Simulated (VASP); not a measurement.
# TiO₂: convergence, self-consistent run

TiO₂, sheet, 3 atoms in the cell. PBE; PAW potentials O, Ti_sv (PBE set). VASP 6.6.1. The cell is changed on purpose: last atom moved by 0.08 Å along z.

Wanted: energy within 2 meV/atom.

What the run is for: energy; Accuracy asked: standard.

Caution: the series after EDIFF ran at its loose choice, so their scatter is partly unfinished convergence.

POSCAR:
```
TiO2
1.0
    2.9946624030      0.0000000000      0.0000000000
    1.4973312015      2.5934537167      0.0000000000
    0.0000000000      0.0000000000     17.9352701432
O Ti
2 1
Direct
    0.0000000000      0.0000000000      0.5539515200
    0.6666666700      0.6666666700      0.4460484800
    0.3333333300      0.3333333300      0.5044604800
```

The series start from Plane-wave cutoff (eV): 520; k-point mesh: 9 × 9 × 1; Precision mode (PREC): Accurate; Electronic threshold (eV): 1e-6; Bands in all (NBANDS): 23; Aspherical gradient terms in the spheres (LASPH): yes; Electronic algorithm: ALGO=Normal; Density mixing: defaults; Delay and inner steps: defaults. Each series keeps the choices made before it, and each single choice may use up half of a tolerance.

## Plane-wave cutoff (eV)

| Plane-wave cutoff (eV) | Energy less reference (meV/atom) | SCF iterations | Time (s) |
|---|---|---|---|
| 400 | -3.4 | 24 | 26 |
| 460 | 1.9 | 24 | 29 |
| 520 | 3.6 | 24 | 36 |
| 600 | 2.2 | 24 | 37 |
| 720 (reference) | 0.0 | 23 | 68 |

Chosen: 720; the next looser run is off by more than half of the tolerance, so convergence isn't shown beyond this value.

## k-point mesh

| k-point mesh | Energy less reference (meV/atom) | SCF iterations |
|---|---|---|
| 3 × 3 × 1 | 21.0 | 24 |
| 4 × 4 × 1 | 8.2 | 24 |
| 5 × 5 × 1 | 1.4 | 24 |
| 6 × 6 × 1 | 0.4 | 23 |
| 7 × 7 × 1 | 0.1 | 24 |
| 9 × 9 × 1 | 0.0 | 23 |
| 11 × 11 × 1 | 0.0 | 24 |
| 13 × 13 × 1 | 0.0 | 24 |
| 17 × 17 × 1 (reference) | 0.0 | 23 |

Chosen: 6 × 6 × 1, the loosest value from which every tighter one stays within half of the tolerance.

## Precision mode (PREC)

| Precision mode (PREC) | Energy less reference (meV/atom) | SCF iterations | Time (s) |
|---|---|---|---|
| Low | -0.4 | 24 | 15 |
| Normal | 0.0 | 23 | 20 |
| Accurate (reference) | 0.0 | 23 | 37 |

Chosen: Low.

## Electronic threshold (eV)

| Electronic threshold (eV) | Energy less reference (meV/atom) | SCF iterations | Time (s) |
|---|---|---|---|
| 0.001 | 0.3 | 12 | 10 |
| 0.0001 | 0.3 | 14 | 11 |
| 1e-5 | 0.0 | 22 | 15 |
| 1e-6 | 0.0 | 24 | 15 |
| 1e-7 | 0.0 | 27 | 18 |
| 1e-8 (reference) | 0.0 | 29 | 19 |

Chosen: 0.001.

## Bands in all (NBANDS)

| Bands in all (NBANDS) | Energy less reference (meV/atom) | SCF iterations | Time (s) |
|---|---|---|---|
| 13 | 0.2 | 13 | 6.2 |
| 14 | 0.2 | 13 | 5.9 |
| 16 | 0.0 | 12 | 6.2 |
| 18 | 0.0 | 12 | 7.3 |
| 23 | 0.0 | 12 | 10 |
| 34 (reference) | 0.0 | 12 | 12 |

Chosen: 13.

## Aspherical gradient terms in the spheres (LASPH)

| Aspherical gradient terms in the spheres (LASPH) | Energy less reference (meV/atom) | SCF iterations | Time (s) |
|---|---|---|---|
| yes | 0.0 | 13 | 6.2 |
| no | 0.7 | 13 | 6.1 |

Chosen: yes; no other choice that stays within half of the tolerance saves 30 % of the time.

## Electronic algorithm

| Electronic algorithm | Energy less reference (meV/atom) | SCF iterations |
|---|---|---|
| ALGO=Normal | 0.0 | 13 |
| ALGO=Fast | 0.0 | 15 |
| ALGO=VeryFast (reports convergence, but ends in another state) | 26576.6 | 44 |
| ALGO=All ISEARCH=1 | -0.2 | 19 |
| ALGO=All ISEARCH=0 | -0.2 | 19 |
| ALGO=Damped TIME=0.4 | 4.9 | 36 |
| ALGO=Damped TIME=0.1 | 3.8 | 101 |

Chosen: ALGO=Normal.

All of these runs have EDIFF = 0.001, as chosen above, so part of the differences may be unfinished self-consistency.

## Density mixing

| Density mixing | Energy less reference (meV/atom) | SCF iterations |
|---|---|---|
| defaults | 0.0 | 13 |
| AMIN=0.01 | 0.2 | 15 |
| AMIX=0.2 AMIN=0.01 | -1.6 | 14 |
| BMIX=3.0 AMIN=0.01 | -5.4 | 14 |
| AMIX=0.1 BMIX=0.0001 | -0.5 | 18 |
| MAXMIX=-10 | 0.0 | 13 |
| WC=0 | -0.2 | 12 |
| AMIX=0.8 | -0.2 | 14 |

Chosen: defaults.

All of these runs have EDIFF = 0.001, as chosen above, so part of the differences may be unfinished self-consistency.

## Delay and inner steps

| Delay and inner steps | Energy less reference (meV/atom) | SCF iterations |
|---|---|---|
| defaults | 0.0 | 13 |
| NELMDL=-2 | 0.0 | 14 |
| NELMDL=-8 | 0.0 | 16 |
| NELMDL=-12 | 0.0 | 20 |
| NRMM=2 | -0.1 | 12 |
| NRMM=6 | 0.0 | 13 |
| WEIMIN=0.001 | 0.0 | 13 |

Chosen: defaults.

## All choices together

| Input | Energy less reference (meV/atom) | Time (s) |
|---|---|---|
| the program's defaults (naive) | -1.2 | 3.2 |
| chosen settings | 0.4 | 6.2 |
| reference settings throughout | 0.0 | 216 |

The chosen settings stay within the tolerance of the reference run, but the reference itself isn't shown to be converged in: Plane-wave cutoff (eV).

## The input

INCAR:
```
SYSTEM = TiO2
ALGO = Normal
DIPOL = 0.5 0.5 0.501
EDIFF = 0.001
EFERMI = MIDGAP
ENCUT = 720
GGA = PE
GGA_COMPAT = .False.
IDIPOL = 3
ISIF = 0
ISMEAR = 0
LASPH = .True.
LCHARG = .False.
LDIPOL = .True.
LREAL = .False.
LWAVE = .False.
NBANDS = 13
NELM = 120
PREC = Low
SIGMA = 0.03
```

KPOINTS:
```
Automatic mesh
0
Gamma
  6 6 1
  0 0 0
```

Commands:
```
cat potpaw_PBE.64/O/POTCAR potpaw_PBE.64/Ti_sv/POTCAR > POTCAR
mpirun -np 1 vasp_std > vasp.out
```

The naive input happens to agree within the tolerance here, in 3.2 s.

The chosen input took VASP 6.6.1 6.2 s on 1 core (Intel Xeon 6975P-C (Granite Rapids)), a shared host.

## An input that fails: one k point for a small cell

It runs to its end, but against the unchanged starting input it is off by 801.0 meV/atom in the energy.

k mesh: 9 × 9 × 1 becomes 1 × 1 × 1.

Changes against the starting input:
```
- NELM = 120
+ NELM = 67
```
